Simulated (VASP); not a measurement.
# TlBr (Pmmm) in VASP: further runs

Runs on TlBr. Level: r2SCAN. Tasks: single point.

All numbers are computed with VASP 6.6.1; they aren't measurements. Logs are shortened: lines on timing, memory, paths and dates and some standing lists are left out, and cuts for length are marked.

## Step 1: The cell of the first run

Symmetry: Pmmm, No. 47, orthorhombic system. The conventional cell has a = 3.950 Å, b = 3.970 Å, c = 3.990 Å, α = 90.00°, β = 90.00°, γ = 90.00°. Within 4.5 Å of Tl (site symmetry mmm) lie 8 Br at 3.44 Å and 6 Tl at 3.95 to 3.99 Å. Within 4.5 Å of Br (site symmetry mmm) lie 8 Tl at 3.44 Å and 6 Br at 3.95 to 3.99 Å.

## Step 2: Single point, r2SCAN (strain +0.0050 x Voigt [1, -1, 0, 0, 0, 0])

Input file POSCAR:

```
TlBr
1.0
    3.9898500000      0.0000000000      0.0000000000
    0.0000000000      3.9501500000      0.0000000000
    0.0000000000      0.0000000000      3.9700000000
Tl Br
1 1
Direct
    0.0000000000      0.0000000000      0.0000000000
    0.5000000000      0.5000000000      0.5000000000
```

Input file INCAR.step1:

```
SYSTEM = TlBr
ALGO = Normal
EDIFF = 1E-5
ENCUT = 550
GGA = PE
GGA_COMPAT = .FALSE.
ISMEAR = 0
LASPH = .TRUE.
LCHARG = .FALSE.
LREAL = .FALSE.
LWAVE = .TRUE.
NBANDS = 17
NELM = 120
PREC = Accurate
SIGMA = 0.05
```

Input file INCAR.step2:

```
SYSTEM = TlBr
ALGO = Normal
EDIFF = 1E-6
ENCUT = 550
GGA_COMPAT = .FALSE.
ISIF = 2
ISMEAR = 0
ISTART = 1
LASPH = .TRUE.
LCHARG = .TRUE.
LELF = .TRUE.
LMIXTAU = .TRUE.
LREAL = .FALSE.
LVHAR = .TRUE.
LWAVE = .FALSE.
METAGGA = R2SCAN
NBANDS = 17
NELM = 120
PREC = Accurate
SIGMA = 0.05
```

Input file KPOINTS:

```
k-points
0
G
  8 8 8
  0 0 0
```

Potentials or basis: VASP PAW PBE potentials, release 64 (Tl_d, Br).

Started as:

```sh
cat potpaw_PBE.64/Tl_d/POTCAR potpaw_PBE.64/Br/POTCAR > POTCAR
cp INCAR.step1 INCAR
mpirun -np 1 vasp_std > vasp.out
cp INCAR.step2 INCAR
mpirun -np 1 vasp_std > vasp.out
```

OUTCAR:

```text
SYSTEM = TlBr
   EDIFF = 1E-6
   ENCUT = 550
   ISIF = 2
   ISMEAR = 0
   ISTART = 1
   LASPH = .TRUE.
   LREAL = .FALSE.
   METAGGA = R2SCAN
   NELM = 120
   PREC = Accurate

 ion  position               nearest neighbor table
   1  0.000  0.000  0.000-   2 3.44   2 3.44   2 3.44   2 3.44   2 3.44   2 3.44   2 3.44   2 3.44

   2  0.500  0.500  0.500-   1 3.44   1 3.44   1 3.44   1 3.44   1 3.44   1 3.44   1 3.44   1 3.44

  LATTYP: Found a simple orthorhombic cell.
 ALAT       =     3.9501500000
 B/A-ratio  =     1.0050251256
 C/A-ratio  =     1.0100502513

  Lattice vectors:

 A1 = (   0.0000000000,   3.9501500000,   0.0000000000)
 A2 = (   0.0000000000,   0.0000000000,   3.9700000000)
 A3 = (   3.9898500000,   0.0000000000,   0.0000000000)

Analysis of symmetry for initial positions (statically):
=====================================================================
 Subroutine PRICEL returns:
 Original cell was already a primitive cell.

 Routine SETGRP: Setting up the symmetry group for a
 simple orthorhombic supercell.

 Subroutine GETGRP returns: Found  8 space group operations
 (whereof  8 operations were pure point group operations)
 out of a pool of  8 trial point group operations.

The static configuration has the point symmetry D_2h.

Analysis of symmetry for dynamics (positions and initial velocities):
=====================================================================
 Subroutine PRICEL returns:
 Original cell was already a primitive cell.

 Routine SETGRP: Setting up the symmetry group for a
 simple orthorhombic supercell.

 Subroutine GETGRP returns: Found  8 space group operations
 (whereof  8 operations were pure point group operations)
 out of a pool of  8 trial point group operations.

The dynamic configuration has the point symmetry D_2h.

 Subroutine INISYM returns: Found  8 space group operations
 (whereof  8 operations are pure point group operations),
 and found     1 'primitive' translations

----------------------------------------------------------------------------------------

                                     Primitive cell

  volume of cell :      62.5692

  direct lattice vectors                    reciprocal lattice vectors
     3.989850000  0.000000000  0.000000000     0.250635989  0.000000000  0.000000000
     0.000000000  3.950150000  0.000000000     0.000000000  0.253154943  0.000000000
     0.000000000  0.000000000  3.970000000     0.000000000  0.000000000  0.251889169

  length of vectors
     3.989850000  3.950150000  3.970000000     0.250635989  0.253154943  0.251889169

  position of ions in fractional coordinates (direct lattice)
     0.000000000  0.000000000  0.000000000
     0.500000000  0.500000000  0.500000000

  ion indices of the primitive-cell ions
   primitive index   ion index
                 1           1
                 2           2

----------------------------------------------------------------------------------------

 KPOINTS: k-points

Automatic generation of k-mesh.
 Grid dimensions read from file:
 generate k-points for:    8    8    8

 Generating k-lattice:

  Cartesian coordinates                     Fractional coordinates (reciprocal lattice)
     0.031329499  0.000000000  0.000000000     0.125000000  0.000000000  0.000000000
     0.000000000  0.031644368  0.000000000     0.000000000  0.125000000  0.000000000
     0.000000000  0.000000000  0.031486146     0.000000000  0.000000000  0.125000000

  Length of vectors
     0.031329499  0.031644368  0.031486146

  Shift w.r.t. Gamma in fractional coordinates (k-lattice)
     0.000000000  0.000000000  0.000000000

 Subroutine IBZKPT returns following result:
 ===========================================

 Found    125 irreducible k-points:

 Following reciprocal coordinates:
            Coordinates               Weight
  0.000000  0.000000  0.000000      1.000000
  0.125000  0.000000  0.000000      2.000000
  0.250000  0.000000  0.000000      2.000000
  0.375000  0.000000  0.000000      2.000000
  0.500000  0.000000  0.000000      1.000000
  0.000000  0.125000  0.000000      2.000000
[... 16 lines left out ...]
  0.250000  0.500000  0.000000      2.000000
  0.375000  0.500000  0.000000      2.000000
 [... further k-points ...]
   k-points           NKPTS =    125   k-points in BZ     NKDIM =    125   number of bands    NBANDS=     17
   number of dos      NEDOS =    301   number of ions     NIONS =      2
   total plane-waves  NPLWV =  28800
   dimension x,y,z NGX =    32 NGY =   30 NGZ =   30
   dimension x,y,z NGXF=    64 NGYF=   60 NGZF=   60
   ions per type =               1   1
   NGX,Y,Z   is equivalent  to a cutoff of  13.33, 12.63, 12.56 a.u.
   NGXF,Y,Z  is equivalent  to a cutoff of  26.67, 25.25, 25.13 a.u.
 SYSTEM =  TlBr
   PREC   = accura    normal or accurate (medium, high low for compatibility)
   ISTART =      1    job   : 0-new  1-cont  2-samecut
   ICHARG =      0    charge: 1-file 2-atom 10-const
   ISPIN  =      1    spin polarized calculation?
   LNONCOLLINEAR =      F non collinear calculations
   LSORBIT =      F    spin-orbit coupling
   LASPH  =      T    aspherical Exc in radial PAW
   ENCUT  =  550.0 eV  40.42 Ry    6.36 a.u.   7.63  7.55  7.59*2*pi/ulx,y,z
   NELM   =    120;   NELMIN=  2; NELMDL=  0     # of ELM steps
   EDIFF  = 0.1E-05   stopping-criterion for ELM
   LREAL  =      F    real-space projection
   EDIFFG = 0.1E-04   stopping-criterion for IOM
   NSW    =      0    number of steps for IOM
   IBRION =     -1    ionic relax: 0-MD 1-quasi-New 2-CG
   NFREE  =      0    steps in history (QN), initial steepest desc. (CG)
   ISIF   =      2    stress and relaxation
   ISYM   =      2    0-nonsym 1-usesym 2-fastsym
   POTIM  = 0.5000    time-step for ionic-motion
   TEBEG  =    0.0;   TEEND  =   0.0 temperature during run
   PSTRESS=    0.0 pullay stress
   NELECT =      20.0000    total number of electrons
   NUPDOWN=      -1.0000    fix difference up-down
   EMIN   =  10.00;   EMAX   =-10.00  energy-range for DOS
   EFERMI =   0.00;   METHOD = LEGACY
   ISMEAR =     0;   SIGMA  =   0.05  broadening in eV -4-tet -1-fermi 0-gaus
   EFERMI_NEDOS =   21; number of points for ismear=-14 and -15
   IALGO  =     38    algorithm
   IMIX   =      4    mixing-type and parameters
     AMIX     =   0.40;   BMIX     =  1.00
     AMIX_MAG =   1.60;   BMIX_MAG =  1.00
  volume/ion in A,a.u.               =      31.28       211.12
  Fermi-wavevector in a.u.,A,eV,Ry     =   1.119347  2.115258 17.047242  1.252937
  Thomas-Fermi vector in A             =   2.255985
   LORBIT       =      0    0 simple, 1 ext, 2 COOP (PROOUT), +10 PAW based schemes
   METAGGA = R2SCAN    functional components
   LHFCALC =     F    Hartree Fock is set to
   AEXX    =    0.0000 exact exchange contribution
   IVDW    =     0    specifies the selected vdW correction
   LEPSILON=     F    determine dielectric tensor
   LRPA    =     F    only Hartree local field effects (RPA)
 non-spin polarized calculation
 Gauss-broadening in eV      SIGMA  =   0.05
  energy-cutoff  :      550.00
  volume of cell :       62.57
 maximum number of plane-waves:      1856
 NGX is ok and might be reduce to    32
   NGX = 15   NGY = 15   NGZ = 15

 number of electron      20.0000002 magnetization

 Free energy of the ion-electron system (eV)
  ---------------------------------------------------
  ext. energy  EPLUGINS =         0.00000000
  ---------------------------------------------------
  free energy    TOTEN  =       -68.37913138 eV

  energy without entropy =      -68.37913138  energy(sigma->0) =      -68.37913138

 E-fermi :   2.4647     XC(G=0):  -9.4649

 val. band max:        2.1764387893   @ k =   0.5000   0.0000   0.0000
 cond. band min:       4.4137966218   @ k =   0.0000   0.5000   0.0000
 fundamental gap:      2.2373578325
 Fermi energy:         2.4647471768

 k-point     1 :       0.0000    0.0000    0.0000
  band No.  band energies     occupation
      1     -12.1178      2.00000
      2      -8.3163      2.00000
      3      -8.3069      2.00000
      4      -8.1263      2.00000
      5      -8.1260      2.00000
      6      -8.1257      2.00000
[... 9 lines left out ...]
     16      14.1775      0.00000
     17      16.2703      0.00000

 k-point     2 :       0.1250    0.0000    0.0000
  band No.  band energies     occupation
      1     -12.0843      2.00000
      2      -8.3144      2.00000
      3      -8.2884      2.00000
      4      -8.1347      2.00000
      5      -8.1345      2.00000
      6      -8.1255      2.00000
[... 9 lines left out ...]
     16      15.0667      0.00000
     17      16.0799      0.00000

 k-point     3 :       0.2500    0.0000    0.0000
  band No.  band energies     occupation
      1     -12.0008      2.00000
      2      -8.3108      2.00000
      3      -8.2438      2.00000
      4      -8.1556      2.00000
      5      -8.1555      2.00000
      6      -8.1237      2.00000
[... 9 lines left out ...]
     16      14.9438      0.00000
     17      16.1992      0.00000

 k-point     4 :       0.3750    0.0000    0.0000
  band No.  band energies     occupation
      1     -11.9133      2.00000
      2      -8.3073      2.00000
      3      -8.2005      2.00000
      4      -8.1765      2.00000
      5      -8.1762      2.00000
      6      -8.1218      2.00000
[... 9 lines left out ...]
     16      14.3697      0.00000
     17      16.4695      0.00000

 k-point     5 :       0.5000    0.0000    0.0000
  band No.  band energies     occupation
      1     -11.8759      2.00000
      2      -8.3059      2.00000
      3      -8.1851      2.00000
      4      -8.1847      2.00000
      5      -8.1831      2.00000
      6      -8.1210      2.00000
[... 9 lines left out ...]
     16      16.2053      0.00000
     17      16.4822      0.00000

 k-point     6 :       0.0000    0.1250    0.0000
  band No.  band energies     occupation
      1     -12.0826      2.00000
      2      -8.3064      2.00000
      3      -8.2943      2.00000
      4      -8.1358      2.00000
      5      -8.1355      2.00000
      6      -8.1248      2.00000
[... 9 lines left out ...]
     16      15.0691      0.00000
     17      16.0597      0.00000

 k-point     7 :       0.1250    0.1250    0.0000
  band No.  band energies     occupation
      1     -12.0512      2.00000
      2      -8.3004      2.00000
      3      -8.2797      2.00000
      4      -8.1421      2.00000
      5      -8.1359      2.00000
      6      -8.1322      2.00000
[... 9 lines left out ...]
     16      14.6460      0.00000
     17      15.3292      0.00000

 k-point     8 :       0.2500    0.1250    0.0000
  band No.  band energies     occupation
      1     -11.9733      2.00000
      2      -8.2956      2.00000
      3      -8.2352      2.00000
      4      -8.1573      2.00000
      5      -8.1540      2.00000
      6      -8.1319      2.00000
[... 9 lines left out ...]
     16      14.4192      0.00000
     17      15.0177      0.00000
[... 203 lines left out ...]
      1     -11.7881      2.00000
      2      -8.2470      2.00000
      3      -8.1678      2.00000
      4      -8.1618      2.00000
      5      -8.1427      2.00000
      6      -8.1157      2.00000
[... 9 lines left out ...]
     16      13.5592      0.00000
     17      14.6867      0.00000

 k-point    20 :       0.5000    0.3750    0.0000
  band No.  band energies     occupation
      1     -11.7680      2.00000
      2      -8.2424      2.00000
      3      -8.1693      2.00000
      4      -8.1650      2.00000
      5      -8.1343      2.00000
      6      -8.0976      2.00000
[... 9 lines left out ...]
     16      13.5704      0.00000
     17      13.9729      0.00000

 k-point    21 :       0.0000    0.5000    0.0000
  band No.  band energies     occupation
      1     -11.8629      2.00000
      2      -8.2969      2.00000
      3      -8.1905      2.00000
      4      -8.1901      2.00000
      5      -8.1783      2.00000
      6      -8.1198      2.00000
[... 9 lines left out ...]
     16      16.3316      0.00000
     17      16.3770      0.00000

 k-point    22 :       0.1250    0.5000    0.0000
  band No.  band energies     occupation
      1     -11.8465      2.00000
      2      -8.2835      2.00000
      3      -8.1875      2.00000
      4      -8.1822      2.00000
      5      -8.1680      2.00000
      6      -8.1267      2.00000
[... 9 lines left out ...]
     16      15.4102      0.00000
     17      15.6225      0.00000

 k-point    23 :       0.2500    0.5000    0.0000
  band No.  band energies     occupation
      1     -11.8065      2.00000
      2      -8.2585      2.00000
      3      -8.1813      2.00000
      4      -8.1602      2.00000
      5      -8.1433      2.00000
      6      -8.1360      2.00000
[... 9 lines left out ...]
     16      14.2936      0.00000
     17      15.0018      0.00000

 k-point    24 :       0.3750    0.5000    0.0000
  band No.  band energies     occupation
      1     -11.7661      2.00000
      2      -8.2419      2.00000
      3      -8.1751      2.00000
      4      -8.1598      2.00000
      5      -8.1351      2.00000
      6      -8.0961      2.00000
[... 9 lines left out ...]
     16      13.5737      0.00000
     17      13.9426      0.00000

 [... further k-points ...]
[... 5 lines left out ...]
  --------------------------------------------------------------------------------------
  -------------------------------------------------------------------------------------
  Total        0.1408934      0.2454316      0.1924384      0.0000000      0.0000000      0.0000000
  in kB        3.6077833      6.2846404      4.9276708      0.0000000      0.0000000      0.0000000
  external PRESSURE =       4.9400315 kB  Pullay stress =       0.0000000 kB

 VOLUME and BASIS-vectors are now :
 -----------------------------------------------------------------------------
  energy-cutoff  :      550.00
  volume of cell :       62.57
      direct lattice vectors                 reciprocal lattice vectors
     3.989850000  0.000000000  0.000000000     0.250635989  0.000000000  0.000000000
     0.000000000  3.950150000  0.000000000     0.000000000  0.253154943  0.000000000
     0.000000000  0.000000000  3.970000000     0.000000000  0.000000000  0.251889169

 POSITION                                       TOTAL-FORCE (eV/Angst)
 -----------------------------------------------------------------------------------
      0.00000      0.00000      0.00000         0.000000      0.000000      0.000000
      1.99493      1.97507      1.98500         0.000000      0.000000      0.000000
 -----------------------------------------------------------------------------------
    total drift:                                0.000000      0.000000     -0.000000

  FREE ENERGIE OF THE ION-ELECTRON SYSTEM (eV)
  ---------------------------------------------------
  free  energy   TOTEN  =       -68.3791313770 eV

  energy  without entropy=      -68.3791313770  energy(sigma->0) =      -68.37913138
```

Wall time 3.4 min (1 thread of Intel Xeon 6975P-C (Granite Rapids), shared host); peak memory 0.28 GiB.

Results:

```yaml
Free_energy: -68.3791 eV
Pressure: 0.5 GPa
Band_gap_on_the_k_mesh: 2.24 eV, indirect (least direct gap 2.27 eV)
```

Stress tensor (GPa, compression positive):
```
0.36 0.00 0.00
0.00 0.63 0.00
0.00 0.00 0.49
```

Levels at points of the mesh, in eV from the valence-band top:
| k point | band 6 | band 7 | band 8 | band 9 | band 10 | band 11 | band 12 | band 13 | band 14 | band 15 |
| --- | --- | --- | --- | --- | --- | --- | --- | --- | --- | --- |
| (0.00, 0.00, 0.00) | -10.30 | -4.62 | -1.45 | -1.41 | -1.37 | 7.48 | 7.56 | 7.70 | 7.74 | 7.79 |
| (0.50, 0.00, 0.00) | -10.30 | -5.67 | -0.91 | -0.88 | 0.00 | 2.30 | 6.19 | 6.28 | 8.55 | 11.08 |
| (0.00, 0.50, 0.00) | -10.30 | -5.63 | -0.93 | -0.90 | -0.03 | 2.24 | 6.16 | 6.25 | 8.54 | 11.05 |
| (0.50, 0.50, 0.00) | -10.25 | -3.75 | -3.05 | -3.04 | -0.82 | 5.22 | 5.32 | 7.89 | 8.33 | 10.95 |
| (0.00, 0.00, 0.50) | -10.30 | -5.65 | -0.94 | -0.88 | -0.01 | 2.27 | 6.14 | 6.30 | 8.55 | 11.06 |
| (0.50, 0.00, 0.50) | -10.26 | -3.78 | -3.05 | -3.05 | -0.80 | 5.28 | 5.33 | 7.94 | 8.37 | 11.02 |
| (0.00, 0.50, 0.50) | -10.25 | -3.72 | -3.04 | -3.03 | -0.85 | 5.21 | 5.26 | 7.84 | 8.30 | 10.87 |
| (0.50, 0.50, 0.50) | -10.25 | -2.74 | -2.06 | -2.05 | -2.04 | 2.44 | 2.47 | 2.50 | 13.68 | 13.77 |

Caveat: the cell differs from its parent crystal (strain +0.0050 x Voigt [1, -1, 0, 0, 0, 0]); the PAW data sets were made with another functional, which shifts forces and pressure a little; spin-orbit coupling is left out, which moves the levels of the heavy elements. A k mesh can miss the band edges.

(Continued in part 2 of 2.)
